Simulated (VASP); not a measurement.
**Mg₃Sb₂ (a-la2o3): computed properties**

Calculation: r2SCAN meta-GGA, VASP's PBE PAW potentials (set 64) (plane waves; VASP).

```yaml
space_group: P-3m1 (164)
cell: a = b = 4.5677 Å, c = 7.2410 Å, α = β = 90.00°, γ = 120.00°
volume_per_atom: 26.17 Å³/atom
band gap (over mesh and band path): 0.56 eV
smallest direct gap (over mesh and band path): 1.74 eV
band_edge_character_without_spin_orbit_coupling: indirect, Γ to K
band_gap_with_spin_orbit_coupling: 0.44 eV
density: 4.02 g/cm³
```

```
CELL_PARAMETERS angstrom
      2.28385    -3.95574     0.00000
      2.28385     3.95574     0.00000
      0.00000     0.00000     7.24096
ATOMIC_POSITIONS crystal
  Mg 0.00000 0.00000 0.00000
  Mg 0.33333 0.66667 0.63370
  Mg 0.66667 0.33333 0.36630
  Sb 0.33333 0.66667 0.22832
  Sb 0.66667 0.33333 0.77168
```

Measured: a 4.562 Å at 299 K (computed value off by +0.1 %), c 7.229 Å at 299 K (computed value off by +0.2 %), as given by arXiv:1807.00599. The calculation is for a static lattice, while the measured a, c hold thermal and zero-point effects, which are part of the difference. Unless said otherwise, spin-orbit coupling is left out, though it shifts the bands of the heavy elements here.

The compound is Mg3Sb2 in the a-la2o3 structure. It was relaxed first. Symmetry was kept, so distortions that lower it aren't found.
